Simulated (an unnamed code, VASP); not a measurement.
# NiS: VASP beside the unnamed code, part 2 of 2

Aim: how closely do two programs agree when they are given the same cell, functional and k mesh?  The cell comes out of the VASP series on this material, whose earlier steps may have relaxed, scaled or displaced it; both programs get it as it stands.

VASP 6.6.1 and the unnamed code.

So far: The starting structure; VASP: relaxation of cell and atoms, LDA.

## Step 3: unnamed code: relaxation of cell and atoms, LDA

Level of this step: the unnamed code beside VASP: Kohn-Sham DFT, plane waves, LDA (unnamed code).

The unnamed code runs on its default PAW (the set named soft_2) files.

The same cell, functional (in two slightly different forms), mesh and smearing now go to the unnamed code, which takes its cutoff from its data sets.

Contents of input.yaml:

```yaml
crystal:
  lattice:
    - [3.3811780239, 0.0, 0.0]
    - [-1.690589012, 2.9281860634, 0.0]
    - [0.0, 0.0, 5.0089564942]
  atoms:
    - { symbol: Ni, position: [0.0, 0.0, 0.5], spin: 1.0 }
    - { symbol: Ni, position: [0.0, 0.0, 0.0], spin: -1.0 }
    - { symbol: S, position: [0.6666666667, 0.3333333333, 0.75] }
    - { symbol: S, position: [0.3333333333, 0.6666666667, 0.25] }
hamiltonian:
  xc: lda
  pseudopotentials: { kind: paw }
magnetization:
  spin_polarized: true
kpoints:
  mp_grid: { grid: [12, 12, 8] }
scf:
  occupations: { method: methfessel_paxton, width: 0.15 }
relax:
  f_tol: 0.01
  max_steps: 60
  cell: { stress_tol: 0.05 }
output:
  forces: true
  stress: true
```

The run is started by

```sh
dft run input.yaml --threads 4 --pin off --max-ram 9216MiB --backend cpu --events-out ev --progress --plain --runs-dir out
```

Numbers of over 12 decimals in the logs are rounded to 6 here.

What it wrote:

```text
Engine: dft, aarch64-unknown-linux-gnu
Pseudopotentials: kind: paw
Pseudopotential: Ni, paw, valence charge 18, recommended cutoff 420 eV (normal), Ni.paw
Pseudopotential: S, paw, valence charge 6, recommended cutoff 420 eV (normal), S.paw
Functional definition: SPW92
  exchange = slater_x
  correlation = pw_c
Crystal: 4 atoms, lattice volume = 49.592 Å³
Basis set: ecut = 420 eV, 953 PW (Γ)
Bands: 30, of which v1, the nominal top of the filled ones, is band 24 counted from 1 (23 counted from 0)
Symmetry: 12 space group operations
Space group: P-3m1 (ITA 164), of the structure as read, at distance tolerance 3.7e-5 Å
Magnetic group: BNS 194.269 (UNI 1499), of the structure as read, at distance tolerance 3.7e-5 Å
k-points: 131 of 1152
Non-local potential: Ni, projectors of the file, l = 0: 3, l = 1: 2, l = 2: 3, l = 3: 1
Non-local potential: S, projectors of the file, l = 0: 2, l = 1: 2, l = 2: 2
PAW form: soft (Blöchl's): semilocal exchange-correlation on the pseudo side does not see the compensation charge
PAW frozen core: Ni, regenerated for the run's functional, and the local potential with it (the file was generated under x = pbe(κ = 0.804, μ = 0.219515), c = pbe(β = 0.066725))
PAW frozen core: S, regenerated for the run's functional, and the local potential with it (the file was generated under x = pbe(κ = 0.804, μ = 0.219515), c = pbe(β = 0.066725))
PAW one-centre angular grid: Ni, 590 points (default); XC on 64 Gauss nodes
PAW one-centre angular grid: S, 110 points (default); XC on 64 Gauss nodes
Initial density: superposition of atomic densities (chi_scale 0.1, normalization cell)
Starting moments: Σ|m| = 2 μB on 2 of 4 sites
Starting magnetic order: altermagnet, g-wave, bulk spin-momentum locking; spin-degenerate planes through Γ normal to [0 0 1], [1 -1 0], [1 2 0], [2 1 0] of the run's lattice
Initial wavefunctions: pseudopotential atomic-orbital guess
Functional: x = slater, c = lda
iter 1 solved again at ethr=8.92e-4 eV; its pass at ethr=3.10e-3 eV (dr2=4.28e-1 eV) is discarded
SCF iter   1: F=—  HF=-13283.491584 eV  |F-HF|=—  |Δ(HF+E_count)|=         —  Δρ=3.13e-2 (↑3.13e-2 ↓3.13e-2)  dr2=4.33e-1  dr2_m=1.47e-1  M=-0.000 μB ∫|m|=1.837 μB  β_m=0.30  ethr=8.92e-4  ⟨swp⟩=1.0  Hψ=40947  notcnv=0
Mixer restart at iter 1: flushing history
preconditioner: auto → Kerker (q_TF=auto, 2.713 Å⁻¹)  [metal: Δε(μ)=0.013 eV  Ē_g=8.691 eV  σ=0.150 eV  W_gap=0.05  n_scr=22 (ndim 8)  ℏωp=29.8 eV  f_vac=0.000  D(μ)=1.65/eV (n_scr^D=8)]
spin=Collinear: Kerker preconditioning applied to the charge; magnetization (m = ρ↑ − ρ↓) channel mixes plain (no charge-response kernel on spin).
SCF iter   2: F=—  HF=-13284.359981 eV  |F-HF|=—  |Δ(HF+E_count)|=   8.68e-1  Δρ=2.70e-2 (↑2.70e-2 ↓2.70e-2)  dr2=5.61e-1  dr2_m=1.11e-1  M=-0.000 μB ∫|m|=1.646 μB  β_m=0.49  ethr=8.92e-4  ⟨swp⟩=2.0  Hψ=8380  notcnv=0
SCF iter   3: F=—  HF=-13286.023796 eV  |F-HF|=—  |Δ(HF+E_count)|=    1.66e0  Δρ=2.53e-2 (↑2.53e-2 ↓2.53e-2)  dr2=5.48e-1  dr2_m=1.67e-1  M=0.000 μB ∫|m|=1.418 μB  β_m=0.33  ethr=8.92e-4  ⟨swp⟩=2.0  Hψ=11696  notcnv=0  defer=12
SCF iter   4: F=—  HF=-13286.641908 eV  |F-HF|=—  |Δ(HF+E_count)|=   6.18e-1  Δρ=2.36e-2 (↑2.36e-2 ↓2.36e-2)  dr2=4.47e-1  dr2_m=1.50e-1  M=0.000 μB ∫|m|=1.208 μB  β_m=0.17  ethr=8.92e-4  ⟨swp⟩=1.9  Hψ=10451  notcnv=0  defer=228
SCF iter   5: F=—  HF=-13286.943019 eV  |F-HF|=—  |Δ(HF+E_count)|=   3.01e-1  Δρ=1.66e-2 (↑1.66e-2 ↓1.66e-2)  dr2=1.02e-1  dr2_m=6.98e-2  M=0.000 μB ∫|m|=1.060 μB  β_m=0.26  ethr=8.92e-4  ⟨swp⟩=2.0  Hψ=11644  notcnv=0  defer=272
SCF iter   6: F=—  HF=-13287.264981 eV  |F-HF|=—  |Δ(HF+E_count)|=         —  Δρ=2.98e-2 (↑2.98e-2 ↓2.97e-2)  dr2=2.52e-2  dr2_m=3.90e-1  M=0.000 μB ∫|m|=0.228 μB  β_m=0.72  ethr=2.13e-4  ⟨swp⟩=2.1  Hψ=11087  notcnv=0  defer=260
Mixer restart at iter 6: flushing history
SCF iter   7: F=—  HF=-13287.422317 eV  |F-HF|=—  |Δ(HF+E_count)|=   1.57e-1  Δρ=1.78e-2 (↑1.76e-2 ↓1.78e-2)  dr2=1.86e-1  dr2_m=9.30e-2  M=-0.000 μB ∫|m|=0.108 μB  β_m=0.86  ethr=5.26e-5  ⟨swp⟩=2.0  Hψ=12881  notcnv=0  defer=260
SCF iter   8: F=—  HF=-13287.547205 eV  |F-HF|=—  |Δ(HF+E_count)|=   1.25e-1  Δρ=1.55e-2 (↑1.55e-2 ↓1.53e-2)  dr2=1.98e-1  dr2_m=1.19e-2  M=-0.000 μB ∫|m|=0.046 μB  β_m=0.75  ethr=5.26e-5  ⟨swp⟩=3.0  Hψ=16923  notcnv=0  defer=259
SCF iter   9: F=—  HF=-13287.463347 eV  |F-HF|=—  |Δ(HF+E_count)|=   8.39e-2  Δρ=2.08e-3 (↑2.08e-3 ↓2.07e-3)  dr2=9.70e-3  dr2_m=2.41e-5  M=-0.000 μB ∫|m|=0.006 μB  β_m=0.74  ethr=5.26e-5  ⟨swp⟩=2.0  Hψ=17527  notcnv=0  defer=258
SCF iter  10: F=—  HF=-13287.462802 eV  |F-HF|=—  |Δ(HF+E_count)|=   5.45e-4  Δρ=1.60e-3 (↑1.60e-3 ↓1.52e-3)  dr2=2.66e-3  dr2_m=1.06e-5  M=-0.000 μB ∫|m|=0.004 μB  β_m=0.87  ethr=2.02e-5  ⟨swp⟩=2.0  Hψ=10118  notcnv=0  defer=258
SCF iter  11: F=—  HF=-13287.464238 eV  |F-HF|=—  |Δ(HF+E_count)|=   1.44e-3  Δρ=2.31e-3 (↑2.19e-3 ↓2.31e-3)  dr2=6.45e-3  dr2_m=2.20e-6  M=-0.000 μB ∫|m|=0.001 μB  β_m=0.58  ethr=5.55e-6  ⟨swp⟩=2.3  Hψ=12438  notcnv=0  defer=258  recentre
[...]
SCF iter  16: F=—  HF=-13287.449632 eV  |F-HF|=—  |Δ(HF+E_count)|=   1.58e-6  S|Δr|=    0.00e0  Δρ=9.05e-5 (↑8.83e-5 ↓9.05e-5)  dr2=1.28e-5  dr2_m=6.10e-10  M=-0.000 μB ∫|m|=0.000 μB  β_m=0.42  ethr=1.02e-8  ⟨swp⟩=2.0  Hψ=13440  notcnv=0  defer=258
SCF iter  17: F=—  HF=-13287.449632 eV  |F-HF|=—  |Δ(HF+E_count)|=   5.53e-7  S|Δr|=    0.00e0  Δρ=5.10e-5 (↑5.10e-5 ↓4.91e-5)  dr2=4.09e-6  dr2_m=4.99e-10  M=-0.000 μB ∫|m|=0.000 μB  β_m=0.32  ethr=1.02e-8  ⟨swp⟩=2.0  Hψ=9363  notcnv=0  defer=258
SCF iter  18: F=—  HF=-13287.449632 eV  |F-HF|=—  |Δ(HF+E_count)|=   2.24e-7  S|Δr|=    0.00e0  Δρ=1.27e-5 (↑1.27e-5 ↓1.11e-5)  dr2=2.45e-7  dr2_m=4.10e-10  M=-0.000 μB ∫|m|=0.000 μB  β_m=0.66  ethr=8.52e-9  ⟨swp⟩=1.0  Hψ=7602  notcnv=0  defer=258
SCF iter  19: F=—  HF=-13287.449632 eV  |F-HF|=—  |Δ(HF+E_count)|=   1.30e-8  S|Δr|=    0.00e0  Δρ=3.16e-6 (↑2.42e-6 ↓3.16e-6)  dr2=1.53e-8  dr2_m=9.55e-11  M=0.000 μB ∫|m|=0.000 μB  β_m=0.67  ethr=2.08e-10  ⟨swp⟩=2.7  Hψ=23743  notcnv=0
SCF iter  20: F=-13287.449632 eV  HF=-13287.449632 eV  |F-HF|=2.73e-9  |Δ(HF+E_count)|=  9.82e-10  S|Δr|=    0.00e0  Δρ=1.65e-6 (↑1.65e-6 ↓1.30e-6)  dr2=3.59e-9  dr2_m=3.81e-11  M=0.000 μB ∫|m|=0.000 μB  ethr=3.19e-11  ⟨swp⟩=3.0  Hψ=16866  notcnv=0
WARN: the starting moments were not kept: the SCF closed with an absolute magnetisation of 1.2e-5 μB, where they sum to 2 μB in size (2 sites). That is at most 0.1 of that sum. Measured as dr2_m measures the in/out step, that magnetisation stands 1.6e-10 eV from none, at or under the dr2_threshold of 1.0e-7 eV: it is no larger than a step whose dr2_m would equal this threshold. The system may hold no moment; this SCF [...]
SCF 1 converged in 20 iterations: F = -13287.449632 eV  dr2 = 3.59e-9
  greatest PAW one-centre occupation: 1.002 electrons in one spin orbital (limit 2), on the Ni atom at site 0 (counted from 0), in its partial waves of l = 1
relax step   1: F+E_penalty+E_count = -13287.44963158 eV  Δ(F+E_penalty+E_count) = +0.000e0 eV  max|allowed force component| = 1.362e-5 eV/Å  Δτ_max = 0.0000 Å  P = -0.106 GPa  Ω = 49.592 Å³  (20 SCF iters, dr2 threshold 1.00e-7 eV, accepted)
[...]
relax step   2: F+E_penalty+E_count = -13287.44964730 eV  Δ(F+E_penalty+E_count) = -1.572e-5 eV  max|allowed force component| = 5.081e-6 eV/Å  Δτ_max = 0.0000 Å  P = -0.052 GPa  Ω = 49.577 Å³  energy of the carried Pulay correction = +5.734e-6 eV  (7 SCF iters, dr2 threshold 5.81e-8 eV, accepted)
[...]
relax step   3: F+E_penalty+E_count = -13287.44965646 eV  Δ(F+E_penalty+E_count) = -9.161e-6 eV  max|allowed force component| = 1.871e-6 eV/Å  Δτ_max = 0.0000 Å  P = +0.000 GPa  Ω = 49.562 Å³  energy of the carried Pulay correction = +1.135e-5 eV  (7 SCF iters, dr2 threshold 1.54e-8 eV, accepted)
[...]
relax step   4: F+E_penalty+E_count = -13287.44964544 eV  Δ(F+E_penalty+E_count) = +1.102e-5 eV  max|allowed force component| = 5.986e-6 eV/Å  Δτ_max = 0.0000 Å  P = +0.000 GPa  Ω = 49.562 Å³  stress off target by 4.59e-4 GPa  SCF on the basis re-selected at this cell (its energy is not comparable with the rows above)  (8 SCF iters)
basis re-selected at this cell: Δ(F+E_penalty+E_count) = +1.102e-5 eV, ΔP = -0.000 GPa vs the last step (what re-selecting the basis moved, of the pressure what is left beyond the Pulay correction that the steps carried, after the strain that the cell walked since its last selection, with what the two solves' SCF thresholds leave and, on support functions, any second-order correction that the steps lacked; it is no m [...]
SCF converged after 8 iterations
Stability not checked: this state was not tested for a lower state beside it, because cold or Methfessel-Paxton smearing, or corrected tetrahedra, fill the levels in a way that the test cannot read (fill_not_monotonic; see scf.lower_state_search)
Magnetization: 0.0000 μB (24.0000 up, 24.0000 down)
Absolute magnetization: 0.0000 μB (∫|ρ↑−ρ↓|, with the PAW one-centre terms)
Spin contamination: 0.0000 ħ² per cell (⟨S²⟩ above its minimum at these occupations)
Per-site moments (μB) at R_I (Å): [(4.370438924437783e-7, 0.956513), (-3.600647966020275e-7, 0.956513), (7.34079782628413e-9, 0.956513), (7.340797863927235e-9, 0.956513)]
Free energy (F): -13287.449645 eV
Harris-Foulkes:  -13287.449645 eV  (|F-HF|=4.00e-11)
Internal energy: -13287.448397 eV  (E = F + TS)
E sigma→0 (E₀):  -13287.449333 eV
Entropy (-TS):   -0.001249 eV (-0.312 meV/atom)
Fermi energy:    14.453554 eV
--- Per-component energies (eV) ---
  E_band       = -633.137128
  E_kinetic    = 788.913131
  E_local      = -8767.168255  (includes V_loc(G=0)·N_el)
  E_nonlocal   = 1346.505770
  E_hartree    = 3735.910428
  E_xc         = -364.373451
  E_vxc        = -398.046675  (∫ρ·V_xc dr)
  E_paw        = -4271.131086  (= ΣΔE_a)
  E_vpaw       = -1075.163552  (= ΣTr[D̂ρ^β])
  E_aug_tail   = 0.000888  (compensation charges beyond the density's cutoff)
  E_ewald      = -5757.280457
  E_core_change = 1.174636  (= ΣΔE_core)
  E_smearing   = -0.001249  (= −TS)
  E_closure    = -0.000000  (closes the sum)
  Σ components = -13287.449645   (vs F -13287.449645, Δ=0.00e0)
--- Forces (eV/Å), atoms counted from 1 ---
  atom   1  Ni    -0.00000000     0.00000000     0.00000000
  atom   2  Ni     0.00000000    -0.00000000     0.00000000
  atom   3  S     -0.00000000     0.00000000    -0.00000599
  atom   4  S      0.00000000    -0.00000000     0.00000599
  max |Σ_I F_I| component: 1.85e-17 eV/Å
--- Stress (GPa, compression-positive) ---
        0.000459      -0.000000       0.000000
        0.000000       0.000459      -0.000000
        0.000000      -0.000000      -0.000240
  P = ⅓ Tr σ = 0.0002 GPa (0.002 kbar)
--- Relaxed structure (3 steps of the walk, 3 accepted, 1 SCFs on fresh bases) ---
  F+E_penalty+E_count = -13287.44964544 eV   max|allowed force component| = 5.986e-6 eV/Å   (the final SCF, on the basis selected at the relaxed cell)
  cell:  # Å, volume = 49.5620 Å³
    - [3.381044, 2.886645887683983e-11, 0]
    - [-1.690522, 2.928070, 0]
    - [0, -1.5849460423072614e-19, 5.006300]
  atoms:
    - { symbol: Ni, position: [0, 0, 0.500000] }
    - { symbol: Ni, position: [0, 0, 0.0] }
    - { symbol: S, position: [0.666667, 0.333333, 0.750000] }
    - { symbol: S, position: [0.333333, 0.666667, 0.250000] }
```

The job ended after 21 s (4 threads of Arm Neoverse V2, shared host; peak memory 0.58 GiB).

## Step 4: Differences

Known differences besides the PAW data sets themselves: the two LDA forms differ slightly; both relaxations stop at a tolerance, which leaves soft axes loose, and VASP keeps its plane-wave basis; the data sets hold 48 valence electrons in the unnamed code (default PAW (the set named soft_2) files) and 32 in VASP; the cutoff is 420 eV in the unnamed code and 450 eV in VASP; the unnamed code makes its cores anew for this functional, VASP keeps those of its LDA data sets; the unnamed code adds a Pulay correction to the stress that steers its cell, VASP none. Total energies have different zeros and are not compared.

Compared:

| quantity | unnamed code | VASP | difference |
| --- | --- | --- | --- |
| volume (Å³) | 49.56 | 49.57 | -0.01 % |
| edge a after relaxation, in the typed setting (Å) | 3.381 | 3.381 | +0.01 % |
| edge c after relaxation, in the typed setting (Å) | 5.006 | 5.008 | -0.04 % |

The walks stopped with 0.00 GPa left in the unnamed code and -0.03 GPa in VASP; each walk ends within a tolerance, so the volume difference is uncertain by about these residues over the bulk modulus, most in soft cells.

## Step 5: VASP: relaxation of cell and atoms, PBE

The relaxed volume is the usual yardstick between codes: its relative difference is about their pressure difference at one cell divided by the bulk modulus. The cell compared in this pair holds 53.46 Å³, against 49.59 Å³ for the pair before.

Contents of INCAR:

```
SYSTEM = NiS
PREC = Accurate
ENCUT = 450
EDIFF = 1E-06
NELM = 100
ISMEAR = 1
SIGMA = 0.15
LREAL = .FALSE.
ALGO = Normal
GGA = PE
NBANDS = 24
ISPIN = 2
MAGMOM = 1 -1 0 0
LMAXMIX = 4
LORBIT = 11
LWAVE = .FALSE.
LCHARG = .FALSE.
KPAR = 4
IBRION = 2
NSW = 50
ISIF = 3
EDIFFG = -0.004
```

Contents of POSCAR:

```
NiS
1.0
    3.4501909155      0.0000000000      0.0000000000
   -1.7250954578      2.9879529808      0.0000000000
    0.0000000000      0.0000000000      5.1856093732
Ni S
2 2
Direct
    0.0000000000      0.0000000000      0.5000000000
    0.0000000000      0.0000000000      0.0000000000
    0.6666666667      0.3333333333      0.7500000000
    0.3333333333      0.6666666667      0.2500000000
```

Contents of KPOINTS:

```
Automatic mesh
0
Gamma
12 12 8
0 0 0
```

PAW data sets: Ni and S (PBE family, release 64).

The run is started by

```sh
mpirun -np 4 vasp_std
```

What it wrote:

```text
[banner, memory and clock lines left out]
running    4 mpi-ranks, on    1 nodes
[...]
LDA part: xc-table for (Slater+PW92), standard interpolation
 POSCAR, INCAR and KPOINTS ok, starting setup
[...]
entering main loop
       N       E                     dE             d eps       ncg     rms          rms(c)
DAV:   1     0.200170250766E+03    0.20017E+03   -0.12968E+04  9160   0.138E+03
DAV:   2    -0.555652326090E+01   -0.20573E+03   -0.19181E+03  9696   0.300E+02
DAV:   3    -0.218718307650E+02   -0.16315E+02   -0.15652E+02 11424   0.950E+01
DAV:   4    -0.223530289752E+02   -0.48120E+00   -0.48016E+00 10768   0.166E+01
[...]
DAV:  17    -0.202799720995E+02   -0.39357E-05   -0.72040E-05 12664   0.300E-01    0.160E-02
DAV:  18    -0.202799830365E+02   -0.10937E-04   -0.20644E-05 12320   0.411E-02    0.506E-03
DAV:  19    -0.202799832084E+02   -0.17186E-06   -0.82732E-07  5752   0.191E-02
   1 F= -.20279983E+02 E0= -.20279840E+02  d E =-.202800E+02  mag=     0.0000
[...]
reached required accuracy - stopping structural energy minimisation
```

Parts of OUTCAR (step 5):

```text
  Total       -0.0120212     -0.0120212     -0.0144078      0.0000000      0.0000000     -0.0000000
  in kB       -0.3602823     -0.3602823     -0.4318099      0.0000000      0.0000000     -0.0000000
  external PRESSURE =      -0.3841248 kB  Pullay stress =       0.0000000 kB

 POSITION                                       TOTAL-FORCE (eV/Angst)
 -----------------------------------------------------------------------------------
      0.00000      0.00000      2.59280         0.000000      0.000000      0.000000
      0.00000      0.00000      0.00000         0.000000      0.000000      0.000000
      1.72510      0.99598      3.88921        -0.000000      0.000000     -0.000000
     -0.00000      1.99197      1.29640         0.000000     -0.000000     -0.000000
 -----------------------------------------------------------------------------------
    total drift:                               -0.000000      0.000000      0.000000

  FREE ENERGIE OF THE ION-ELECTRON SYSTEM (eV)
  ---------------------------------------------------
  free  energy   TOTEN  =       -20.2799832084 eV

  energy  without entropy=      -20.2795527077  energy(sigma->0) =      -20.27983971

 magnetization (x)
# of ion       s       p       d       tot
------------------------------------------
    1       -0.000   0.000  -0.000  -0.000
    2        0.000  -0.000   0.000   0.000
    3        0.000   0.000   0.000   0.000
    4        0.000   0.000   0.000   0.000
--------------------------------------------------
tot          0.000   0.000   0.000   0.000

[... 2 parts as in an earlier step ...]

[... 2 further parts left out ...]
[key lines of the parts left out:]
E-fermi :   8.7357
```

## Step 6: unnamed code: relaxation of cell and atoms, PBE

The same cell, functional, mesh and smearing now go to the unnamed code, which takes its cutoff from its data sets.

The cell comes out of the VASP series on this material, whose earlier steps may have relaxed, scaled or displaced it; both programs get it as it stands.

Edit input.yaml of step 3 so:

```diff
@@ -2,5 +2,5 @@
   lattice:
-    - [3.3811780239, 0.0, 0.0]
-    - [-1.690589012, 2.9281860634, 0.0]
-    - [0.0, 0.0, 5.0089564942]
+    - [3.4501909155, 0.0, 0.0]
+    - [-1.7250954578, 2.9879529808, 0.0]
+    - [0.0, 0.0, 5.1856093732]
   atoms:
@@ -11,3 +11,3 @@
 hamiltonian:
-  xc: lda
+  xc: pbe
   pseudopotentials: { kind: paw }
```

The run is started by

```sh
dft run input.yaml --threads 4 --pin off --max-ram 9216MiB --backend cpu --events-out ev --progress --plain --runs-dir out
```

What it wrote:

```text
[...]
Crystal: 4 atoms, lattice volume = 53.458 Å³
Basis set: ecut = 420 eV, 1037 PW (Γ), exchange–correlation on 48×48×72 points (8 copies of the dense FFT grid, shifted against one another)
Bands: 30, of which v1, the nominal top of the filled ones, is band 24 counted from 1 (23 counted from 0)
Symmetry: 12 space group operations
[...]
cell:  # Å, volume = 53.4986 Å³
    - [3.450264, 2.886819968970982e-11, 0]
    - [-1.725132, 2.988016, 0]
    - [0, -1.2103871987385467e-19, 5.189277]
  atoms:
    - { symbol: Ni, position: [0, 0, 0.5] }
    - { symbol: Ni, position: [0, 0, 0] }
    - { symbol: S, position: [0.666667, 0.333333, 0.750000] }
    - { symbol: S, position: [0.333333, 0.666667, 0.250000] }
[key lines of the parts left out:]
SCF converged after 7 iterations
Magnetization: -0.0000 μB (24.0000 up, 24.0000 down)
Free energy (F): -13484.662099 eV
Fermi energy:    13.239758 eV
P = ⅓ Tr σ = 0.0000 GPa (0.000 kbar)
```

Wall time 24 s (4 threads); peak memory 0.61 GiB; 90 s of CPU time.

## Step 7: Differences

What differs besides the data sets and the points named for the pairs above, as far as they apply: VASP leaves aspherical gradient terms in its spheres out (LASPH is not set), the unnamed code keeps them. Total energies have different zeros and are not compared.

Both answers:

| quantity | unnamed code | VASP | difference |
| --- | --- | --- | --- |
| volume (Å³) | 53.50 | 53.46 | +0.07 % |
| edge a after relaxation, in the typed setting (Å) | 3.450 | 3.450 | +0.00 % |
| edge c after relaxation, in the typed setting (Å) | 5.189 | 5.186 | +0.07 % |

The walks stopped with 0.00 GPa left in the unnamed code and -0.04 GPa in VASP; each walk ends within a tolerance, so the volume difference is uncertain by about these residues over the bulk modulus, most in soft cells.

## Step 8: What came out

| Quantity | Value |
| --- | --- |
| difference in edge c after relaxation, in the typed setting (relaxation of cell and atoms, LDA) | -0.044 % |
| difference in volume (relaxation of cell and atoms, PBE) | 0.075 % |

The difference in volume is 0.075 % (relaxation of cell and atoms, PBE), within the 1.2 % picked in this series as the mark of a large difference, as far as the stopping tolerances let one tell. Differences of this kind measure data sets and numerical settings, not the functional's error against experiment.

[Lines on the potential files, build, host, timing and source positions are cut from VASP's logs without a mark.]

[Logs are printed without paths, hosts, clocks, repeated set-up lines and the standing remarks that a program may print on its own settings, such as how far it seeks lower states.]

[Hosts, paths, dates, database ids (printed as entryN), source tags and the programs' standing remarks are cut or masked in the printed files.]
